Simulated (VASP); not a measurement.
# TiRe (Pm-3m) in VASP: single point with PBEsol

Aim: the single point of TiRe with PBEsol.

All numbers are computed with VASP 6.6.1; they aren't measurements. Logs are shortened: lines on timing, memory, paths and dates and some standing lists are left out, and cuts for length are marked.

## 1. The cell of the first run

Symmetry: Pm-3m, No. 221, cubic system. Conventional cell: a = 3.083 Å, b = 3.083 Å, c = 3.083 Å, α = 90.00°, β = 90.00°, γ = 90.00°. Within 3.5 Å of Ti (site symmetry m-3m) lie 8 Re at 2.67 Å and 6 Ti at 3.08 Å. Within 3.5 Å of Re (site symmetry m-3m) lie 8 Ti at 2.67 Å and 6 Re at 3.08 Å.

## 2. Single point, PBEsol

The input, INCAR:

```
SYSTEM = TiRe
  PREC = Accurate
  ENCUT = 600
  EDIFF = 1E-6
  ISMEAR = -1
  SIGMA = 0.08
  LREAL = .FALSE.
  LASPH = .TRUE.
  NELM = 120
  ALGO = Normal
  ISIF = 2
  LWAVE = .FALSE.
  LCHARG = .TRUE.
  GGA = PS
  LELF = .TRUE.
  LVHAR = .TRUE.
  NBANDS = 16
  GGA_COMPAT = .FALSE.
```

The input, KPOINTS:

```
regular mesh
0
G
  12 12 12
  0 0 0
```

The input, POSCAR:

```
TiRe
1.0
    3.0830014899      0.0000000000      0.0000000000
    0.0000000000      3.0830014899      0.0000000000
    0.0000000000      0.0000000000      3.0830014899
Ti Re
1 1
Direct
    0.5000000000      0.5000000000      0.5000000000
    0.0000000000      0.0000000000      0.0000000000
```

Potentials or basis: VASP PAW PBE potentials, release 64 (Ti_sv, Re).

The run is started by

```sh
$ cat potpaw_PBE.64/Ti_sv/POTCAR potpaw_PBE.64/Re/POTCAR > POTCAR
$ mpirun -np 1 vasp_std > vasp.out
```

OUTCAR:

```text
SYSTEM = TiRe
   PREC = Accurate
   ENCUT = 600
   EDIFF = 1E-6
   ISMEAR = -1
   LREAL = .FALSE.
   LASPH = .TRUE.
   NELM = 120
   ISIF = 2
   GGA = PS

 ion  position               nearest neighbor table
   1  0.500  0.500  0.500-   2 2.67   2 2.67   2 2.67   2 2.67   2 2.67   2 2.67   2 2.67   2 2.67

   2  0.000  0.000  0.000-   1 2.67   1 2.67   1 2.67   1 2.67   1 2.67   1 2.67   1 2.67   1 2.67

  LATTYP: Found a simple cubic cell.
 ALAT       =     3.0830014899

  Lattice vectors:

 A1 = (   3.0830014899,   0.0000000000,   0.0000000000)
 A2 = (   0.0000000000,   3.0830014899,   0.0000000000)
 A3 = (   0.0000000000,   0.0000000000,   3.0830014899)

Analysis of symmetry for initial positions (statically):
=====================================================================
 Subroutine PRICEL returns:
 Original cell was already a primitive cell.

 Routine SETGRP: Setting up the symmetry group for a
 simple cubic supercell.

 Subroutine GETGRP returns: Found 48 space group operations
 (whereof 48 operations were pure point group operations)
 out of a pool of 48 trial point group operations.

The static configuration has the point symmetry O_h .

Analysis of symmetry for dynamics (positions and initial velocities):
=====================================================================
 Subroutine PRICEL returns:
 Original cell was already a primitive cell.

 Routine SETGRP: Setting up the symmetry group for a
 simple cubic supercell.

 Subroutine GETGRP returns: Found 48 space group operations
 (whereof 48 operations were pure point group operations)
 out of a pool of 48 trial point group operations.

The dynamic configuration has the point symmetry O_h .

 Subroutine INISYM returns: Found 48 space group operations
 (whereof 48 operations are pure point group operations),
 and found     1 'primitive' translations

----------------------------------------------------------------------------------------

                                     Primitive cell

  volume of cell :      29.3036

  direct lattice vectors                    reciprocal lattice vectors
     3.083001490  0.000000000  0.000000000     0.324359233  0.000000000  0.000000000
     0.000000000  3.083001490  0.000000000     0.000000000  0.324359233  0.000000000
     0.000000000  0.000000000  3.083001490     0.000000000  0.000000000  0.324359233

  length of vectors
     3.083001490  3.083001490  3.083001490     0.324359233  0.324359233  0.324359233

  position of ions in fractional coordinates (direct lattice)
     0.500000000  0.500000000  0.500000000
     0.000000000  0.000000000  0.000000000

  ion indices of the primitive-cell ions
   primitive index   ion index
                 1           1
                 2           2

----------------------------------------------------------------------------------------

 KPOINTS: regular mesh

Automatic generation of k-mesh.
 Grid dimensions read from file:
 generate k-points for:   12   12   12

 Generating k-lattice:

  Cartesian coordinates                     Fractional coordinates (reciprocal lattice)
     0.027029936  0.000000000  0.000000000     0.083333333  0.000000000  0.000000000
     0.000000000  0.027029936  0.000000000     0.000000000  0.083333333  0.000000000
     0.000000000  0.000000000  0.027029936     0.000000000  0.000000000  0.083333333

  Length of vectors
     0.027029936  0.027029936  0.027029936

  Shift w.r.t. Gamma in fractional coordinates (k-lattice)
     0.000000000  0.000000000  0.000000000

 Subroutine IBZKPT returns following result:
 ===========================================

 Found     84 irreducible k-points:

 Following reciprocal coordinates:
            Coordinates               Weight
  0.000000  0.000000  0.000000      1.000000
  0.083333  0.000000  0.000000      6.000000
  0.166667  0.000000  0.000000      6.000000
  0.250000  0.000000  0.000000      6.000000
  0.333333  0.000000  0.000000      6.000000
  0.416667  0.000000  0.000000      6.000000
[... 16 lines left out ...]
  0.333333  0.333333  0.000000     12.000000
  0.416667  0.333333  0.000000     24.000000
 [... further k-points ...]
   k-points           NKPTS =     84   k-points in BZ     NKDIM =     84   number of bands    NBANDS=     16
   number of dos      NEDOS =    301   number of ions     NIONS =      2
   total plane-waves  NPLWV =  21952
   dimension x,y,z NGX =    28 NGY =   28 NGZ =   28
   dimension x,y,z NGXF=    56 NGYF=   56 NGZF=   56
   ions per type =               1   1
   NGX,Y,Z   is equivalent  to a cutoff of  15.10, 15.10, 15.10 a.u.
   NGXF,Y,Z  is equivalent  to a cutoff of  30.20, 30.20, 30.20 a.u.
 SYSTEM =  TiRe
   PREC   = accura    normal or accurate (medium, high low for compatibility)
   ISTART =      0    job   : 0-new  1-cont  2-samecut
   ICHARG =      2    charge: 1-file 2-atom 10-const
   ISPIN  =      1    spin polarized calculation?
   LNONCOLLINEAR =      F non collinear calculations
   LSORBIT =      F    spin-orbit coupling
   LASPH  =      T    aspherical Exc in radial PAW
   ENCUT  =  600.0 eV  44.10 Ry    6.64 a.u.   6.16  6.16  6.16*2*pi/ulx,y,z
   NELM   =    120;   NELMIN=  2; NELMDL= -5     # of ELM steps
   EDIFF  = 0.1E-05   stopping-criterion for ELM
   LREAL  =      F    real-space projection
   EDIFFG = 0.1E-04   stopping-criterion for IOM
   NSW    =      0    number of steps for IOM
   IBRION =     -1    ionic relax: 0-MD 1-quasi-New 2-CG
   NFREE  =      0    steps in history (QN), initial steepest desc. (CG)
   ISIF   =      2    stress and relaxation
   ISYM   =      2    0-nonsym 1-usesym 2-fastsym
   POTIM  = 0.5000    time-step for ionic-motion
   TEBEG  =    0.0;   TEEND  =   0.0 temperature during run
   PSTRESS=    0.0 pullay stress
   NELECT =      19.0000    total number of electrons
   NUPDOWN=      -1.0000    fix difference up-down
   EMIN   =  10.00;   EMAX   =-10.00  energy-range for DOS
   EFERMI =   0.00;   METHOD = LEGACY
   ISMEAR =    -1;   SIGMA  =   0.08  broadening in eV -4-tet -1-fermi 0-gaus
   EFERMI_NEDOS =   21; number of points for ismear=-14 and -15
   IALGO  =     38    algorithm
   IMIX   =      4    mixing-type and parameters
     AMIX     =   0.40;   BMIX     =  1.00
     AMIX_MAG =   1.60;   BMIX_MAG =  1.00
  volume/ion in A,a.u.               =      14.65        98.88
  Fermi-wavevector in a.u.,A,eV,Ry     =   1.416943  2.677633 27.316780  2.007727
  Thomas-Fermi vector in A             =   2.538225
   LORBIT       =      0    0 simple, 1 ext, 2 COOP (PROOUT), +10 PAW based schemes
   GGA     = PS    functional components
   LHFCALC =     F    Hartree Fock is set to
   AEXX    =    0.0000 exact exchange contribution
   IVDW    =     0    specifies the selected vdW correction
   LEPSILON=     F    determine dielectric tensor
   LRPA    =     F    only Hartree local field effects (RPA)
 non-spin polarized calculation
  energy-cutoff  :      600.00
  volume of cell :       29.30
 maximum number of plane-waves:      1000
 NGX is ok and might be reduce to    28
   NGX = 13   NGY = 13   NGZ = 13

 number of electron      18.9999997 magnetization

 Free energy of the ion-electron system (eV)
  ---------------------------------------------------
  ext. energy  EPLUGINS =         0.00000000
  ---------------------------------------------------
  free energy    TOTEN  =       -22.54018202 eV

  energy without entropy =      -22.51288489  energy(sigma->0) =      -22.52653345

 E-fermi :   8.4047     XC(G=0): -13.1843

 val. band max:        8.3601997237   @ k =   0.0000   0.0000   0.0000
 cond. band min:       8.4236348574   @ k =   0.0833   0.0000   0.0000
 fundamental gap:      0.0634351337
 Fermi energy:         8.4046626132

 k-point     1 :       0.0000    0.0000    0.0000
  band No.  band energies     occupation
      1     -47.3709      2.00000
      2     -23.6403      2.00000
      3     -23.6403      2.00000
      4     -23.6403      2.00000
      5       0.6051      2.00000
      6       4.0184      2.00000
[... 8 lines left out ...]
     15      13.3685      0.00000
     16      18.1809      0.00000

 k-point     2 :       0.0833    0.0000    0.0000
  band No.  band energies     occupation
      1     -47.3690      2.00000
      2     -23.6579      2.00000
      3     -23.6401      2.00000
      4     -23.6401      2.00000
      5       0.7609      2.00000
      6       4.0963      2.00000
[... 8 lines left out ...]
     15      13.2648      0.00000
     16      17.6651      0.00000

 k-point     3 :       0.1667    0.0000    0.0000
  band No.  band energies     occupation
      1     -47.3639      2.00000
      2     -23.7057      2.00000
      3     -23.6396      2.00000
      4     -23.6396      2.00000
      5       1.2100      2.00000
      6       4.3259      2.00000
[... 8 lines left out ...]
     15      12.9690      0.00000
     16      16.4539      0.00000

 k-point     4 :       0.2500    0.0000    0.0000
  band No.  band energies     occupation
      1     -47.3569      2.00000
      2     -23.7705      2.00000
      3     -23.6388      2.00000
      4     -23.6388      2.00000
      5       1.8938      2.00000
      6       4.6928      2.00000
[... 8 lines left out ...]
     15      12.5234      0.00000
     16      15.0609      0.00000
[... 324 lines left out ...]
 k-point    22 :       0.5000    0.2500    0.0000
  band No.  band energies     occupation
      1     -47.3348      2.00000
      2     -23.8663      2.00000
      3     -23.7368      2.00000
      4     -23.6236      2.00000
      5       3.9766      2.00000
      6       4.7766      2.00000
[... 8 lines left out ...]
     15      12.7605      0.00000
     16      12.9128      0.00000

 k-point    23 :       0.3333    0.3333    0.0000
  band No.  band energies     occupation
      1     -47.3356      2.00000
      2     -23.8086      2.00000
      3     -23.7875      2.00000
      4     -23.6221      2.00000
      5       3.6087      2.00000
      6       4.7344      2.00000
[... 8 lines left out ...]
     15      13.8290      0.00000
     16      14.7628      0.00000

 k-point    24 :       0.4167    0.3333    0.0000
  band No.  band energies     occupation
      1     -47.3320      2.00000
      2     -23.8373      2.00000
      3     -23.7884      2.00000
      4     -23.6182      2.00000
      5       3.7856      2.00000
      6       4.4642      2.00000
[... 8 lines left out ...]
     15      13.6833      0.00000
     16      13.7488      0.00000

 [... further k-points ...]

------------------------ aborting loop because EDIFF is reached ----------------------------------------

  FORCE on cell =-STRESS in cart. coord.  units (eV):
  Direction    XX          YY          ZZ          XY          YZ          ZX
  --------------------------------------------------------------------------------------
  -------------------------------------------------------------------------------------
  Total       -0.0120084     -0.0120084     -0.0120084      0.0000000      0.0000000      0.0000000
  in kB       -0.6565595     -0.6565595     -0.6565595      0.0000000      0.0000000      0.0000000
  external PRESSURE =      -0.6565595 kB  Pullay stress =       0.0000000 kB

 VOLUME and BASIS-vectors are now :
 -----------------------------------------------------------------------------
  energy-cutoff  :      600.00
  volume of cell :       29.30
      direct lattice vectors                 reciprocal lattice vectors
     3.083001490  0.000000000  0.000000000     0.324359233  0.000000000  0.000000000
     0.000000000  3.083001490  0.000000000     0.000000000  0.324359233  0.000000000
     0.000000000  0.000000000  3.083001490     0.000000000  0.000000000  0.324359233

 POSITION                                       TOTAL-FORCE (eV/Angst)
 -----------------------------------------------------------------------------------
      1.54150      1.54150      1.54150         0.000000      0.000000      0.000000
      0.00000      0.00000      0.00000         0.000000      0.000000      0.000000
 -----------------------------------------------------------------------------------
    total drift:                                0.000000      0.000000      0.000000

  FREE ENERGIE OF THE ION-ELECTRON SYSTEM (eV)
  ---------------------------------------------------
  free  energy   TOTEN  =       -22.5401820200 eV

  energy  without entropy=      -22.5128848876  energy(sigma->0) =      -22.52653345
```

Wall time 62 s (1 thread of Intel Xeon (Emerald Rapids), shared host); peak memory 0.2 GiB.

What came out:

| Item | Value |
| --- | --- |
| Free energy | -22.5402 eV |
| Pressure | -0.1 GPa |
| Band gap on the k mesh | zero (an odd number of electrons rules out a gap without spin polarisation) |

Levels at points of the mesh, in eV from the Fermi level:
```tsv
k point	band 8	band 9	band 10	band 11	band 12	band 13
(0.00, 0.00, 0.00)	-0.04	-0.04	-0.04	2.99	2.99	4.96
(0.50, 0.00, 0.00)	-0.26	-0.26	-0.16	1.50	1.50	1.55
(0.50, 0.50, 0.00)	-2.08	1.72	1.72	2.56	3.06	3.20
(0.50, 0.50, 0.50)	-0.69	-0.69	-0.69	3.20	3.20	3.90
```

Caveat: the PAW data sets were made with another functional, which shifts forces and pressure a little; spin-orbit coupling is left out, which moves the levels of the heavy elements.

The gap in the log of VASP goes by the Fermi energy; the results here count the filled bands.